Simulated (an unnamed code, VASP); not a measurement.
**Cross-check of SiC (Moissanite 3C) between VASP and the unnamed code**

Wanted: the spread between two codes on one cell, functional and k mesh. The cell is taken from a series of runs on this material, whose earlier steps may have relaxed, scaled, displaced or heated it; both programs get it as it stands.

Calculated with the unnamed code; plane waves, with VASP 6.6.1 beside it; HSE06 with D3(BJ).

**1. The structure**

The structure is cubic, space group F-43m (No. 216). Conventional cell: a = 4.328 Å, b = 4.328 Å, c = 4.328 Å, α = 90.00°, β = 90.00°, γ = 90.00°. Nearest to Si lie 4 C at 1.87 Å. C has 4 Si at 1.87 Å nearest. Farther neighbours are not listed.

**2. VASP: single point, HSE06 with D3(BJ)**

A single point takes one fixed geometry, so differences don't come from the geometry; what else differs is listed under the comparison.

Lines of VASP's logs that name or quote its potential files are left out.

The run reads the wave functions of an earlier VASP run, which isn't shown here.

File INCAR:

```
SYSTEM = SiC
PREC = Accurate
ENCUT = 520
EDIFF = 1E-06
NELM = 100
ISMEAR = 0
SIGMA = 0.01
LREAL = .FALSE.
ALGO = Normal
LHFCALC = .TRUE.
AEXX = 0.25
GGA = PE
HFSCREEN = 0.208
IVDW = 12
VDW_S6 = 1
VDW_S8 = 2.31
VDW_A1 = 0.383
VDW_A2 = 5.685
LASPH = .TRUE.
NBANDS = 10
PRECFOCK = Fast
LORBIT = 11
LWAVE = .FALSE.
LCHARG = .FALSE.
ISIF = 2
```

File POSCAR:

```
SiC
1.0
    0.0000000000      2.1642378442      2.1642378442
    2.1642378442      0.0000000000      2.1642378442
    2.1642378442      2.1642378442      0.0000000000
Si C
1 1
Direct
    0.0000000000      0.0000000000      0.0000000000
    0.2500000000      0.2500000000      0.2500000000
```

File KPOINTS:

```
Automatic mesh
0
Gamma
6 6 6
0 0 0
```

Potentials, in the order of the species: Si and C (PBE family, release 64).

Command:

```sh
$ export OMP_NUM_THREADS=3
$ mpirun -np 1 vasp_std
```

Numbers of over 12 decimals in the logs are rounded to 6 here.

Log:

```text
[banner, memory and clock lines left out]
running    1 mpi-ranks, on    1 nodes
 distrk:  each k-point on    1 cores,    1 groups
 distr:  one band on    1 cores,    1 groups
 Offloading initialized ...    1 GPUs detected
 POSCAR found type information on POSCAR SiC
 POSCAR found :  2 types and       2 ions
 LDA part: xc-table for (Slater+PW92), standard interpolation
 found WAVECAR, reading the header
 POSCAR, INCAR and KPOINTS ok, starting setup
 FFT: planning ... GRIDC
 FFT: planning ... GRID_SOFT
 FFT: planning ... GRID
 reading WAVECAR
 the WAVECAR file was read successfully
 initial charge from wavefunction
 entering main loop
       N       E                     dE             d eps       ncg     rms          rms(c)
DAV:   1    -0.174124978630E+02   -0.17412E+02   -0.34591E-01   322   0.400E+00    0.294E+00
DAV:   2    -0.174137994081E+02   -0.13015E-02   -0.35788E-03   360   0.491E-01    0.186E+00
DAV:   3    -0.174132791816E+02    0.52023E-03   -0.23800E-04   372   0.109E-01    0.109E+00
DAV:   4    -0.174131032265E+02    0.17596E-03   -0.79323E-05   328   0.588E-02    0.622E-01
DAV:   5    -0.174130469871E+02    0.56239E-04   -0.23319E-05   326   0.342E-02    0.354E-01
DAV:   6    -0.174130289490E+02    0.18038E-04   -0.67311E-06   324   0.197E-02    0.202E-01
DAV:   7    -0.174130227013E+02    0.62477E-05   -0.22548E-06   312   0.118E-02    0.115E-01
DAV:   8    -0.174130207905E+02    0.19108E-05   -0.63003E-07   160   0.632E-03    0.662E-02
DAV:   9    -0.174130202771E+02    0.51340E-06   -0.27229E-07   160   0.456E-03
   1 F= -.18077526E+02 E0= -.18077526E+02  d E =-.873925E-91
```

From OUTCAR (step 2):

```text
ion  position               nearest neighbor table
   1  0.000  0.000  0.000-   2 1.87   2 1.87   2 1.87   2 1.87
   2  0.250  0.250  0.250-   1 1.87   1 1.87   1 1.87   1 1.87

  LATTYP: Found a face centered cubic cell.
 ALAT       =     4.3284756884

 Subroutine GETGRP returns: Found 24 space group operations
 (whereof 24 operations were pure point group operations)

The static configuration has the point symmetry T_d .

 Found     16 irreducible k-points:

   k-points           NKPTS =     16   k-points in BZ     NKDIM =    216   number of bands    NBANDS=     10

   dimension x,y,z NGX =    24 NGY =   24 NGZ =   24
   dimension x,y,z NGXF=    48 NGYF=   48 NGZF=   48

   ENCUT  =  520.0 eV  38.22 Ry    6.18 a.u.   5.69  5.69  5.69*2*pi/ulx,y,z

   NELECT =       8.0000    total number of electrons

 k-points in reciprocal lattice and weights: Automatic mesh
   0.00000000  0.00000000  0.00000000       0.005
   0.16666667  0.00000000  0.00000000       0.037
   0.33333333  0.00000000  0.00000000       0.037
   0.50000000  0.00000000  0.00000000       0.019
   0.16666667  0.16666667  0.00000000       0.028
   0.33333333  0.16666667  0.00000000       0.111
   0.50000000  0.16666667  0.00000000       0.111
  -0.33333333  0.16666667  0.00000000       0.111
  -0.16666667  0.16666667  0.00000000       0.056
[...]
-0.33333333  0.33333333  0.16666667       0.111
  -0.33333333  0.50000000  0.16666667       0.056

  exchange ACFDT corr.  =         0.00000000  see jH, gK, PRB 81, 115126

 average (electrostatic) potential at core
       1 -76.4268       2 -40.6412

 E-fermi :   7.8601

 k-point     1 :       0.0000    0.0000    0.0000
  band No.  band energies     occupation
      1      -9.4359      2.00000
      2       7.7186      2.00000
      3       7.7186      2.00000
      4       7.7186      2.00000
      5      15.5113      0.00000
      6      16.4584      0.00000
      7      16.4584      0.00000
      8      16.4584      0.00000
      9      23.9309      0.00000
    ...

 k-point     2 :       0.1667    0.0000    0.0000
  band No.  band energies     occupation
      1      -8.8406      2.00000
      2       5.1224      2.00000
      3       7.3587      2.00000
      4       7.3587      2.00000
      5      15.5114      0.00000
      6      17.0288      0.00000
      7      17.0288      0.00000
      8      17.7127      0.00000
      9      22.2592      0.00000
    ...

 k-point     3 :       0.3333    0.0000    0.0000
  band No.  band energies     occupation
      1      -7.1547      2.00000
      2       0.8746      2.00000
      3       6.7896      2.00000
      4       6.7896      2.00000
      5      14.8144      0.00000
      6      16.7657      0.00000
      7      16.7657      0.00000
      8      19.3392      0.00000
      9      23.7560      0.00000
    ...

 Edisp (eV)   -0.66451

  Total      -0.28626    -0.28626    -0.28626     0.00000     0.00000     0.00000
  in kB     -22.62175   -22.62175   -22.62175     0.00000     0.00000     0.00000
  external pressure =      -22.62 kB  Pullay stress =        0.00 kB

  energy-cutoff  :      520.00
  volume of cell :       20.27
      direct lattice vectors                 reciprocal lattice vectors
     0.000000000  2.164237844  2.164237844    -0.231028212  0.231028212  0.231028212
     2.164237844  0.000000000  2.164237844     0.231028212 -0.231028212  0.231028212
     2.164237844  2.164237844  0.000000000     0.231028212  0.231028212 -0.231028212

 POSITION                                       TOTAL-FORCE (eV/Angst)
 -----------------------------------------------------------------------------------
      0.00000      0.00000      0.00000         0.000000     -0.000000      0.000000
      1.08212      1.08212      1.08212        -0.000000      0.000000     -0.000000
 -----------------------------------------------------------------------------------
    total drift:                                0.000001     -0.000000      0.000000

  FREE ENERGIE OF THE ION-ELECTRON SYSTEM (eV)
  ---------------------------------------------------
  free  energy   TOTEN  =       -18.0775262122 eV

  energy  without entropy=      -18.0775262122  energy(sigma->0) =      -18.07752621

 total charge
# of ion       s       p       d       tot
------------------------------------------
    1        0.719   1.002   0.000   1.721
    2        0.841   1.732   0.000   2.573
--------------------------------------------------
tot          1.560   2.734   0.000   4.294

[... 3 further parts left out ...]
```

The run ends at a pressure of -2.26 GPa.

**3. The unnamed code: single point, HSE06 with D3(BJ)**

Unnamed-code runs on PAW files that the input asks for by source.

The same cell, functional and mesh now go to the unnamed code, which takes its cutoff from its data sets.

File input.yaml:

```yaml
crystal:
  lattice:
    - [0.0, 2.1642378442, 2.1642378442]
    - [2.1642378442, 0.0, 2.1642378442]
    - [2.1642378442, 2.1642378442, 0.0]
  atoms:
    - { symbol: Si, position: [0.0, 0.0, 0.0] }
    - { symbol: C, position: [0.25, 0.25, 0.25] }
kpoints:
  mp_grid: { grid: [6, 6, 6] }
hamiltonian:
  xc: hse06
  pseudopotentials: { kind: paw, source: dft }
  dispersion: d3bj
scf:
  occupations: { method: fixed }
  n_extra_bands: 4
  lower_state_search: "off"
  convergence: { dr2_threshold: 1.0e-09 }
output:
  eigenvalues: true
```

Command:

```sh
$ dft run input.yaml --threads 4 --pin off --max-ram 18432MiB --backend cpu --events-out ev --progress --plain --runs-dir out
```

Log:

```text
scf.n_extra_bands = 4 over 4 filled bands (N_el = 8.0): the run solves 8 bands
Engine: dft, aarch64-unknown-linux-gnu
Pseudopotentials: kind: paw
Pseudopotential: Si, paw, valence charge 4, recommended cutoff 460 eV (normal), Si.paw
Pseudopotential: C, paw, valence charge 4, recommended cutoff 820 eV (normal), C.paw
Functional definition: HSE06
  parameter a = 0.25
  parameter omega = 0.11/bohr
  exchange = pbe_x - a*pbe_x_sr(omega) + a*exact_x_sr(omega)
  correlation = pbe_c
davidson cushion auto → on  (no smearing: the cushion is to keep the highest requested band from converging to the state above it; pin scf.eigensolver.cushion to override)
Crystal: 2 atoms, lattice volume = 20.274 Å³
Basis set: ecut = 820 eV, 1067 PW (Γ)
Bands: 8, of which v1, the nominal top of the filled ones, is band 4 counted from 1 (3 counted from 0)
Symmetry: 24 space group operations
Space group: F-43m (ITA 216), of the structure as read, at distance tolerance 2.7e-5 Å
k-points: 16 of 216 (time reversal used)
Non-local potential: Si, projectors of the file, l = 0: 2, l = 1: 3, l = 2: 1
Non-local potential: C, projectors of the file, l = 0: 2, l = 1: 2
PAW form: soft (Blöchl's): semilocal exchange-correlation on the pseudo side does not see the compensation charge
PAW frozen core: Si, regenerated for the run's functional, and the local potential with it (the file was generated under x = pbe(κ = 0.804, μ = 0.219515), c = pbe(β = 0.066725))
PAW frozen core: C, regenerated for the run's functional, and the local potential with it (the file was generated under x = pbe(κ = 0.804, μ = 0.219515), c = pbe(β = 0.066725))
PAW one-centre angular grid: Si, 110 points (default); XC on 64 Gauss nodes
PAW one-centre angular grid: C, 110 points (default); XC on 64 Gauss nodes
Initial density: superposition of atomic densities (chi_scale 0.1, normalization cell, long waves kept (reshape's long-wave potential 0.00 eV rms))
Initial wavefunctions: pseudopotential atomic-orbital guess
Functional: x = pbe(κ = 0.804, μ = 0.219515), c = pbe(β = 0.066725), warm-up for x = pbe(κ = 0.804, μ = 0.219515) + 0.25 (exact − pbe) at short range (hse, ω = 0.207870 Å⁻¹), c = pbe(β = 0.066725); HSE06 as pw.x's `hse` composes it (authors' and Libxc's form: `xc: wpbeh`)
SCF iter   1: F=—  HF=-889.299385 eV  |F-HF|=—  |Δ(HF+E_count)|=         —  Δρ=1.45e-1  dr2=5.07e0  ethr=1.00e-1  ⟨swp⟩=4.5  Hψ=512  notcnv=0
preconditioner: auto → none  [insulator: Δε(μ)=3.314 eV  Ē_g=14.950 eV  n_scr=0 (ndim 8)  ℏωp=23.3 eV  f_vac=0.000]
iter 2 solved again at ethr=3.54e-3 eV; its pass at ethr=6.34e-2 eV (dr2=2.83e-1 eV) is discarded
SCF iter   2: F=—  HF=-887.784517 eV  |F-HF|=—  |Δ(HF+E_count)|=    1.51e0  Δρ=4.85e-2  dr2=2.89e-1  ethr=3.54e-3  ⟨swp⟩=2.5  Hψ=679  notcnv=0
SCF iter   3: F=—  HF=-887.712232 eV  |F-HF|=—  |Δ(HF+E_count)|=   7.23e-2  Δρ=2.00e-2  dr2=4.05e-2  ethr=3.54e-3  ⟨swp⟩=2.0  Hψ=320  notcnv=0
SCF iter   4: F=—  HF=-887.711357 eV  |F-HF|=—  |Δ(HF+E_count)|=   8.75e-4  Δρ=1.55e-3  dr2=4.56e-4  ethr=5.06e-4  ⟨swp⟩=2.4  Hψ=328  notcnv=0
SCF iter   5: F=-887.711353 eV  HF=-887.711365 eV  |F-HF|=1.15e-5  |Δ(HF+E_count)|=   7.66e-6  Δρ=3.93e-4  dr2=1.78e-5  ethr=5.70e-6  ⟨swp⟩=3.9  Hψ=432  notcnv=0
SCF 1 stopped early in 5 iterations: F = -887.711353 eV  dr2 = 1.78e-5
  greatest PAW one-centre occupation: 0.485 electrons in one spin orbital (limit 2), on the Si atom at site 0 (counted from 0), in its partial waves of l = 0
Initial density: handed on by an earlier stage of this run
Initial wavefunctions: those handed on with the density
Functional: x = pbe(κ = 0.804, μ = 0.219515) + 0.25 (exact − pbe) at short range (hse, ω = 0.207870 Å⁻¹), c = pbe(β = 0.066725); HSE06 as pw.x's `hse` composes it (authors' and Libxc's form: `xc: wpbeh`)
Exchange kernel: α = 0.2500, screened, ω = 0.2079 Å⁻¹, Wigner–Seitz truncation, v(0) = 1040.2793 eV·Å³, q-mesh 6×6×6, nearest image of the exchange supercell L = 18.36 Å, pair-density grid 15×15×15, without the augmentation charges, whose exchange is taken in its separable form by FFT convolution over the k-point mesh (sized by the pseudopotential files, 24×24×24 at the most), smooth part of the exact exchange by density-matrix convolution
Frozen-core exchange: fock
SCF iter   1: F=—  HF=-888.350467 eV  |F-HF|=—  |Δ(HF+E_count)|=         —  Δρ=5.07e-3  dr2=3.33e-3  ethr=2.22e-6  ⟨swp⟩=6.6  Hψ=753  notcnv=0
preconditioner: auto → none  [insulator: Δε(μ)=2.186 eV  Ē_g=16.205 eV  n_scr=0 (ndim 8)  ℏωp=23.3 eV  f_vac=0.001]
SCF iter   2: F=—  HF=-888.349070 eV  |F-HF|=—  |Δ(HF+E_count)|=   1.40e-3  Δρ=2.00e-3  dr2=6.68e-4  ethr=2.22e-6  ⟨swp⟩=4.0  Hψ=486  notcnv=0
SCF iter   3: F=—  HF=-888.350915 eV  |F-HF|=—  |Δ(HF+E_count)|=   1.85e-3  Δρ=5.13e-4  dr2=2.77e-5  ethr=2.22e-6  ⟨swp⟩=3.0  Hψ=442  notcnv=0
SCF iter   4: F=—  HF=-888.350903 eV  |F-HF|=—  |Δ(HF+E_count)|=   1.16e-5  Δρ=9.77e-5  dr2=8.16e-6  ethr=2.76e-7  ⟨swp⟩=2.1  Hψ=321  notcnv=0
SCF iter   5: F=—  HF=-888.350943 eV  |F-HF|=—  |Δ(HF+E_count)|=   3.99e-5  Δρ=1.76e-4  dr2=7.98e-6  ethr=9.15e-9  ⟨swp⟩=3.9  Hψ=485  notcnv=0
SCF iter   6: F=-888.350940 eV  HF=-888.350941 eV  |F-HF|=4.66e-8  |Δ(HF+E_count)|=   2.79e-6  Δρ=1.57e-5  dr2=4.81e-7  ethr=9.15e-9  ⟨swp⟩=3.5  Hψ=453  notcnv=0
SCF 2 stopped early in 6 iterations: F = -888.350940 eV  dr2 = 4.81e-7
  greatest PAW one-centre occupation: 0.502 electrons in one spin orbital (limit 2), on the Si atom at site 0 (counted from 0), in its partial waves of l = 0
hybrid outer 1: dexx = +2.290e-3 eV, tail = 7.06e-7 eV
Exchange kernel: α = 0.2500, screened, ω = 0.2079 Å⁻¹, Wigner–Seitz truncation, v(0) = 1040.2793 eV·Å³, q-mesh 6×6×6, nearest image of the exchange supercell L = 18.36 Å, pair-density grid 15×15×15, without the augmentation charges, whose exchange is taken in its separable form by FFT convolution over the k-point mesh (sized by the pseudopotential files, 24×24×24 at the most), smooth part of the exact exchange by density-matrix convolution
Frozen-core exchange: fock
SCF iter   1: F=—  HF=-888.350940 eV  |F-HF|=—  |Δ(HF+E_count)|=         —  Δρ=1.60e-5  dr2=6.28e-8  ethr=4.41e-8  ⟨swp⟩=2.6  Hψ=335  notcnv=0
preconditioner: auto → none  [insulator: Δε(μ)=2.215 eV  Ē_g=16.209 eV  n_scr=0 (ndim 8)  ℏωp=23.3 eV  f_vac=0.001]
iter 2 solved again at ethr=4.45e-12 eV; its pass at ethr=5.74e-10 eV (dr2=3.56e-10 eV) is discarded
SCF iter   2: F=-888.350940 eV  HF=-888.350940 eV  |F-HF|=3.50e-10  |Δ(HF+E_count)|=   8.35e-9  Δρ=3.39e-6  dr2=8.22e-10  ethr=4.45e-12  ⟨swp⟩=3.2  Hψ=835  notcnv=0
SCF 3 converged in 2 iterations: F = -888.350940 eV  dr2 = 8.22e-10
hybrid outer 2: dexx = +4.095e-9 eV, tail = 1.80e-9 eV, Δε = 2.45e-4 eV (about 1.49e-5 eV left of the loop's levels)
hybrid SCF converged: 2 outer / 8 inner (+5 warm-up), last move |dexx| = 4.09e-9 eV, tail = 1.80e-9 eV
Stability not checked: this state was not tested for a lower state beside it, because the functional holds exact exchange (a hybrid, or Hartree-Fock), whose exchange loop this test does not read (fock_operator; see scf.lower_state_search)
Free energy (F): -888.350940 eV
Frozen-core exchange: fock
Harris-Foulkes:  -888.350940 eV  (|F-HF|=3.50e-10)
Internal energy: -888.350940 eV  (E = F + TS)
E sigma→0 (E₀):  -888.350940 eV
Fermi energy:    9.160904 eV
--- Per-component energies (eV) ---
  E_band       = 20.906284
  E_kinetic    = 150.695038
  E_local      = -108.132008  (includes V_loc(G=0)·N_el)
  E_nonlocal   = 42.775435
  E_hartree    = 31.659311
  E_xc         = -91.792929
  E_vxc        = -89.016063  (∫ρ·V_xc dr)
  E_exx        = -15.322096  (= α·E_x^exact, valence–valence)
  E_paw        = -610.766155  (= ΣΔE_a)
  E_vpaw       = -8.090512  (= ΣTr[D̂ρ^β])
  E_aug_tail   = -0.000006  (compensation charges beyond the density's cutoff)
  E_ewald      = -286.726276
  E_disp       = -0.664631  (pairwise vdW)
  E_core_change = -0.076623  (= ΣΔE_core)
  E_smearing   = -0.000000  (= −TS)
  E_closure    = 0.000000  (closes the sum)
  Σ components = -888.350940   (vs F -888.350940, Δ=0.00e0)
--- Band table (eV; the first three rows and the last of 16) ---
  k-point 0: bands = ["-7.9964", "9.1609", "9.1609", "9.1609", "16.9258", "17.8973", "17.8973", "17.8973"]
  k-point 1: bands = ["-7.4015", "6.5604", "8.7994", "8.7994", "16.9392", "18.4691", "18.4691", "19.1383"]
  k-point 2: bands = ["-5.7170", "2.3098", "8.2280", "8.2280", "16.2452", "18.2082", "18.2082", "20.7643"]
  k-point 15: bands = ["-2.3031", "1.1364", "4.1582", "4.3470", "14.2124", "17.6091", "21.7643", "23.2346"]
```

It took 4.8 s on 4 threads of Arm Neoverse V1, shared host; peak memory 0.97 GiB.

Reading the cycles: dr2 is the Hartree energy of the density residual (eV), the measure of convergence; HF is the Harris–Foulkes estimate of the energy, which meets the free energy F at convergence.

**4. Comparison**

Known differences besides the potentials themselves: exact exchange at q = 0 is treated differently, which shows on coarse meshes; VASP keeps PBE cores, the unnamed code makes them for the functional; fixed occupations in the unnamed code, narrow Gaussian smearing in VASP; the cutoff is 820 eV in the unnamed code and 520 eV in VASP; VASP takes a coarser grid for exact exchange (PRECFOCK = Fast). Total energies have different zeros and are not compared.

Both answers:

```tsv
quantity	unnamed code	VASP	difference
gap on the k mesh (eV)	2.215	2.219	-0.004
```

A gap on the mesh is an upper bound, since the band edges may lie between its points.

**5. What came out**

```
difference in gap on the k mesh (single point, HSE06 with D3(BJ)) : -0.0039 eV
```

**Reading.** The difference in gap on the k mesh is -0.0039 eV (single point, HSE06 with D3(BJ)), within the 0.08 eV picked in this series as the mark of a large difference. Such differences can come from data sets, numerical settings and the points named under the comparisons, not from the functional's error against experiment.

[Lines on the potential files, build, host, timing and source positions are cut from VASP's logs without a mark.]

[Logs are printed without paths, hosts, clocks, repeated set-up lines and the standing remarks that a program may print on its own settings, such as how far it seeks lower states.]

[Hosts, paths, dates, database ids (printed as entryN), source tags and the programs' standing remarks are cut or masked in the printed files.]

[VASP runs that did not converge can be left out without a line of their own.]
